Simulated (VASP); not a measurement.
# TiAgHg2 (P4/mmm) in VASP: settings compared

TiAgHg2 is run at these levels: BLYP, LDA, PBEsol; tasks: single point.

Everything below comes from runs of VASP 6.6.1. Logs are shortened: lines on timing, memory, paths and dates and some standing lists are left out, and cuts for length are marked.

### 1 The cell of the first run

It takes space group P4/mmm (No. 123, tetragonal). The conventional cell has a = 4.150 Å, b = 4.150 Å, c = 4.060 Å, α = 90.00°, β = 90.00°, γ = 90.00°. Within 3.8 Å of Ti (site symmetry 4/mmm) lie 8 Hg at 2.90 Å and 4 Ag at 2.93 Å. Within 3.8 Å of Ag (site symmetry 4/mmm) lie 8 Hg at 2.90 Å and 4 Ti at 2.93 Å. Within 3.8 Å of Hg (site symmetry mmm) lie 4 Ti at 2.90 Å and 4 Ag at 2.90 Å and 4 Hg at 2.93 Å.

### 2 Single point, BLYP

File INCAR:

```
SYSTEM = TiAgHg2
AGGAC = 1.0
AGGAX = 1.0
ALDAC = 0.0
ALDAX = 1.0
ALGO = Normal
EDIFF = 1E-7
ENCUT = 520
GGA = B5
ISIF = 2
ISMEAR = 1
LASPH = .TRUE.
LCHARG = .FALSE.
LREAL = .FALSE.
LWAVE = .FALSE.
NBANDS = 32
NELM = 80
PREC = Accurate
SIGMA = 0.1
```

File KPOINTS:

```
k-points
0
G
  5 5 5
  0 0 0
```

File POSCAR:

```
TiAgHg2
1.0
    4.1500000000      0.0000000000      0.0000000000
    0.0000000000      4.1500000000      0.0000000000
    0.0000000000      0.0000000000      4.0600000000
Ti Ag Hg
1 1 2
Direct
    0.5000000000      0.5000000000      0.0000000000
    0.0000000000      0.0000000000      0.0000000000
    0.0000000000      0.5000000000      0.5000000000
    0.5000000000      0.0000000000      0.5000000000
```

Potentials or basis: VASP PAW PBE potentials, release 64 (Ti_sv, Ag, Hg).

On the command line:

```console
$ cat potpaw_PBE.64/Ti_sv/POTCAR potpaw_PBE.64/Ag/POTCAR potpaw_PBE.64/Hg/POTCAR > POTCAR
$ mpirun -np 1 vasp_std > vasp.out
```

OUTCAR:

```text
SYSTEM = TiAgHg2
   EDIFF = 1E-7
   ENCUT = 520
   GGA = B5
   ISIF = 2
   ISMEAR = 1
   LASPH = .TRUE.
   LREAL = .FALSE.
   NELM = 80
   PREC = Accurate

 ion  position               nearest neighbor table
   1  0.500  0.500  0.000-   3 2.90   4 2.90   3 2.90   4 2.90   4 2.90   4 2.90   3 2.90   3 2.90
                             2 2.93   2 2.93   2 2.93   2 2.93
   2  0.000  0.000  0.000-   3 2.90   4 2.90   3 2.90   4 2.90   3 2.90   3 2.90   4 2.90   4 2.90
                             1 2.93   1 2.93   1 2.93   1 2.93
   3  0.000  0.500  0.500-   1 2.90   2 2.90   1 2.90   2 2.90   2 2.90   2 2.90   1 2.90   1 2.90
                             4 2.93   4 2.93   4 2.93   4 2.93
   4  0.500  0.000  0.500-   1 2.90   2 2.90   1 2.90   2 2.90   1 2.90   1 2.90   2 2.90   2 2.90
                             3 2.93   3 2.93   3 2.93   3 2.93

  LATTYP: Found a simple tetragonal cell.
 ALAT       =     4.1500000000
 C/A-ratio  =     0.9783132530

  Lattice vectors:

 A1 = (   4.1500000000,   0.0000000000,   0.0000000000)
 A2 = (   0.0000000000,   4.1500000000,   0.0000000000)
 A3 = (   0.0000000000,   0.0000000000,   4.0600000000)

Analysis of symmetry for initial positions (statically):
=====================================================================
 Subroutine PRICEL returns:
 Original cell was already a primitive cell.

 Routine SETGRP: Setting up the symmetry group for a
 simple tetragonal supercell.

 Subroutine GETGRP returns: Found 16 space group operations
 (whereof 16 operations were pure point group operations)
 out of a pool of 16 trial point group operations.

The static configuration has the point symmetry D_4h.

Analysis of symmetry for dynamics (positions and initial velocities):
=====================================================================
 Subroutine PRICEL returns:
 Original cell was already a primitive cell.

 Routine SETGRP: Setting up the symmetry group for a
 simple tetragonal supercell.

 Subroutine GETGRP returns: Found 16 space group operations
 (whereof 16 operations were pure point group operations)
 out of a pool of 16 trial point group operations.

The dynamic configuration has the point symmetry D_4h.

 Subroutine INISYM returns: Found 16 space group operations
 (whereof 16 operations are pure point group operations),
 and found     1 'primitive' translations

----------------------------------------------------------------------------------------

                                     Primitive cell

  volume of cell :      69.9234

  direct lattice vectors                    reciprocal lattice vectors
[... 86 lines left out ...]
   EDIFFG = 0.1E-05   stopping-criterion for IOM
   NSW    =      0    number of steps for IOM
   IBRION =     -1    ionic relax: 0-MD 1-quasi-New 2-CG
   NFREE  =      0    steps in history (QN), initial steepest desc. (CG)
   ISIF   =      2    stress and relaxation
   ISYM   =      2    0-nonsym 1-usesym 2-fastsym
   POTIM  = 0.5000    time-step for ionic-motion
   TEBEG  =    0.0;   TEEND  =   0.0 temperature during run
   PSTRESS=    0.0 pullay stress
   NELECT =      47.0000    total number of electrons
   NUPDOWN=      -1.0000    fix difference up-down
   EMIN   =  10.00;   EMAX   =-10.00  energy-range for DOS
   EFERMI =   0.00;   METHOD = LEGACY
   ISMEAR =     1;   SIGMA  =   0.10  broadening in eV -4-tet -1-fermi 0-gaus
   EFERMI_NEDOS =   21; number of points for ismear=-14 and -15
   IALGO  =     38    algorithm
   IMIX   =      4    mixing-type and parameters
     AMIX     =   0.40;   BMIX     =  1.00
     AMIX_MAG =   1.60;   BMIX_MAG =  1.00
  volume/ion in A,a.u.               =      17.48       117.97
  Fermi-wavevector in a.u.,A,eV,Ry     =   1.434058  2.709977 27.980684  2.056522
  Thomas-Fermi vector in A             =   2.553508
   LORBIT       =      0    0 simple, 1 ext, 2 COOP (PROOUT), +10 PAW based schemes
   GGA     = B5    functional components
   LHFCALC =     F    Hartree Fock is set to
   AEXX    =    0.0000 exact exchange contribution
   IVDW    =     0    specifies the selected vdW correction
   LEPSILON=     F    determine dielectric tensor
   LRPA    =     F    only Hartree local field effects (RPA)
 non-spin polarized calculation
 Methfessel and Paxton  Order N= 1 SIGMA  =   0.10
  energy-cutoff  :      520.00
  volume of cell :       69.92
 maximum number of plane-waves:      1895
 NGX is ok and might be reduce to    32
   NGX = 15   NGY = 15   NGZ = 15

 number of electron      47.0000001 magnetization

 Free energy of the ion-electron system (eV)
  ---------------------------------------------------
  ext. energy  EPLUGINS =         0.00000000
  ---------------------------------------------------
  free energy    TOTEN  =        -6.57414798 eV

  energy without entropy =       -6.57948076  energy(sigma->0) =       -6.57592557

 E-fermi :   7.5571     XC(G=0): -11.5804

 val. band max:        7.5365590464   @ k =   0.0000   0.0000   0.4000
 cond. band min:       7.6054373623   @ k =   0.4000   0.0000   0.4000
 fundamental gap:      0.0688783159
 Fermi energy:         7.5571185419

 k-point     1 :       0.0000    0.0000    0.0000
  band No.  band energies     occupation
      1     -49.4963      2.00000
      2     -25.9573      2.00000
      3     -25.9573      2.00000
      4     -25.8898      2.00000
      5      -2.3747      2.00000
      6      -1.4642      2.00000
[... 619 lines left out ...]
     31      12.1932      0.00000
     32      13.6462      0.00000

------------------------ aborting loop because EDIFF is reached ----------------------------------------

  FORCE on cell =-STRESS in cart. coord.  units (eV):
  Direction    XX          YY          ZZ          XY          YZ          ZX
  --------------------------------------------------------------------------------------
  -------------------------------------------------------------------------------------
  Total       10.5421559     10.5421559      9.2533447      0.0000000      0.0000000      0.0000000
  in kB      241.5559786    241.5559786    212.0250125      0.0000000      0.0000000      0.0000000
  external PRESSURE =     231.7123232 kB  Pullay stress =       0.0000000 kB

 VOLUME and BASIS-vectors are now :
 -----------------------------------------------------------------------------
  energy-cutoff  :      520.00
  volume of cell :       69.92
      direct lattice vectors                 reciprocal lattice vectors
     4.150000000  0.000000000  0.000000000     0.240963855  0.000000000  0.000000000
     0.000000000  4.150000000  0.000000000     0.000000000  0.240963855  0.000000000
     0.000000000  0.000000000  4.060000000     0.000000000  0.000000000  0.246305419

 POSITION                                       TOTAL-FORCE (eV/Angst)
 -----------------------------------------------------------------------------------
      2.07500      2.07500      0.00000         0.000000      0.000000      0.000000
      0.00000      0.00000      0.00000         0.000000      0.000000      0.000000
      0.00000      2.07500      2.03000         0.000000      0.000000      0.000000
      2.07500      0.00000      2.03000         0.000000      0.000000      0.000000
 -----------------------------------------------------------------------------------
    total drift:                                0.000000     -0.000000     -0.000000

  FREE ENERGIE OF THE ION-ELECTRON SYSTEM (eV)
  ---------------------------------------------------
  free  energy   TOTEN  =        -6.5741479818 eV

  energy  without entropy=       -6.5794807584  energy(sigma->0) =       -6.57592557
```

stdout:

```text
POSCAR found type information on POSCAR TiAgHg
 POSCAR found :  3 types and       4 ions
 scaLAPACK will be used
 -----------------------------------------------------------------------------
|                                                                             |
|                                                                             |
|     You enforced a specific xc type in the INCAR file but a different       |
|     I HOPE YOU KNOW WHAT YOU ARE DOING!                                     |
|                                                                             |
 -----------------------------------------------------------------------------

 LDA part: xc-table for (Slater(with rela. corr.)+VWN5), standard interpolation
 POSCAR, INCAR and KPOINTS ok, starting setup
 FFT: planning ... GRIDC
 FFT: planning ... GRID_SOFT
 FFT: planning ... GRID
 WAVECAR not read
 entering main loop
```

Wall time 99 s (1 thread of Intel Xeon 8259CL, shared host); peak memory 0.21 GiB.

Results:

| Quantity | Value |
| --- | --- |
| Free energy | -6.5741 eV |
| Pressure | 23.2 GPa |
| Band gap on the k mesh | zero (an odd number of electrons rules out a gap without spin polarisation) |

Stress tensor (GPa, compression positive):
```
24.16  0.00  0.00
 0.00 24.16  0.00
 0.00  0.00 21.20
```

Levels at points of the mesh, in eV from the Fermi level:
```csv
k point,band 19,band 20,band 21,band 22,band 23,band 24,band 25,band 26,band 27,band 28
"(0.00, 0.00, 0.00)",-4.00,-4.00,-0.30,0.23,0.23,0.33,0.67,1.38,1.38,1.40
```

Caveat: the cell stands under pressure; the PAW data sets were made with another functional, which shifts forces and pressure a little; spin-orbit coupling is left out, which moves the levels of the heavy elements.

### 3 Single point, LDA

File INCAR:

```
PREC = Accurate
ENCUT = 520
EDIFF = 1E-6
ISMEAR = 1
SIGMA = 0.1
LREAL = F
LASPH = T
NELM = 80
ALGO = Normal
ISIF = 2
LWAVE = F
LCHARG = F
GGA = CA
NBANDS = 32
```

File KPOINTS:

```
regular mesh
0
Gamma
  5 5 5
```

POSCAR is that of step 2.

Potentials or basis: VASP PAW LDA potentials, release 64 (Ti_sv, Ag, Hg).

On the command line:

```console
$ cat potpaw_LDA.64/Ti_sv/POTCAR potpaw_LDA.64/Ag/POTCAR potpaw_LDA.64/Hg/POTCAR > POTCAR
$ mpirun -np 1 vasp_std > vasp.out
```

Wall time 38 s (1 thread of Intel Xeon 8259CL, shared host); peak memory 0.18 GiB.

Results (log left out):

```yaml
Free_energy: -14.1596 eV
Pressure: 4.3 GPa
Band_gap_on_the_k_mesh: zero (an odd number of electrons rules out a gap without spin polarisation)
```

Stress tensor (GPa, compression positive):
```
5.13 0.00 0.00
0.00 5.13 0.00
0.00 0.00 2.53
```

Levels at points of the mesh, in eV from the Fermi level:
| k point | band 19 | band 20 | band 21 | band 22 | band 23 | band 24 | band 25 | band 26 | band 27 | band 28 |
| --- | --- | --- | --- | --- | --- | --- | --- | --- | --- | --- |
| (0.00, 0.00, 0.00) | -3.86 | -3.86 | -0.23 | 0.11 | 0.11 | 0.31 | 0.55 | 1.43 | 1.44 | 1.44 |

Caveat: the cell stands under pressure; spin-orbit coupling is left out, which moves the levels of the heavy elements.

### 4 Single point, PBEsol

File INCAR:

```
SYSTEM = TiAgHg2
PREC = Accurate
ENCUT = 520
EDIFF = 1E-7
ISMEAR = 1
SIGMA = 0.1
LREAL = .FALSE.
LASPH = .TRUE.
NELM = 60
ALGO = Normal
ISIF = 2
LWAVE = .FALSE.
LCHARG = .TRUE.
GGA = PS
LELF = .TRUE.
LVHAR = .TRUE.
NBANDS = 32
```

File KPOINTS:

```
Automatic mesh
0
G
  5 5 5
  0 0 0
```

POSCAR is that of step 3.

Potentials or basis: VASP PAW PBE potentials, release 64 (Ti_sv, Ag, Hg).

On the command line:

```console
$ cat potpaw_PBE.64/Ti_sv/POTCAR potpaw_PBE.64/Ag/POTCAR potpaw_PBE.64/Hg/POTCAR > POTCAR
$ mpirun -np 1 vasp_std > vasp.out
```

It took 52 s on 1 thread of Intel Xeon 8259CL, shared host; peak memory 0.2 GiB.

The run converged. Its results:

```
Free energy            : -12.5188 eV
Pressure               : 8.1 GPa
Band gap on the k mesh : zero (an odd number of electrons rules out a gap without spin polarisation)
```

Stress tensor (GPa, compression positive):
```
8.97 0.00 0.00
0.00 8.97 0.00
0.00 0.00 6.26
```

Levels at points of the mesh, in eV from the Fermi level:
| k point | band 19 | band 20 | band 21 | band 22 | band 23 | band 24 | band 25 | band 26 | band 27 | band 28 |
| --- | --- | --- | --- | --- | --- | --- | --- | --- | --- | --- |
| (0.00, 0.00, 0.00) | -3.86 | -3.86 | -0.24 | 0.08 | 0.08 | 0.32 | 0.53 | 1.45 | 1.45 | 1.45 |

Caveat: the cell stands under pressure; the PAW data sets were made with another functional, which shifts forces and pressure a little; spin-orbit coupling is left out, which moves the levels of the heavy elements.

### 5 The runs side by side

```csv
level,potentials or basis,gap on the mesh (eV),pressure (GPa)
BLYP,"VASP PAW PBE potentials, release 64 (Ti_sv, Ag, Hg)",none,23.2
LDA,"VASP PAW LDA potentials, release 64 (Ti_sv, Ag, Hg)",none,4.3
PBEsol,"VASP PAW PBE potentials, release 64 (Ti_sv, Ag, Hg)",none,8.1
```

Alike in all rows: task single point; no spin polarisation; cell as given; k mesh 5 × 5 × 5; cutoff (eV) 520; smearing methfessel-paxton 0.1 eV.

Caveats: the cell stands under pressure; spin-orbit coupling is left out, which moves the levels of the heavy elements; the PAW data sets were made with another functional, which shifts forces and pressure a little (at least some runs).

Total energies depend on the potentials used, so only differences within one code and one set of settings carry meaning.
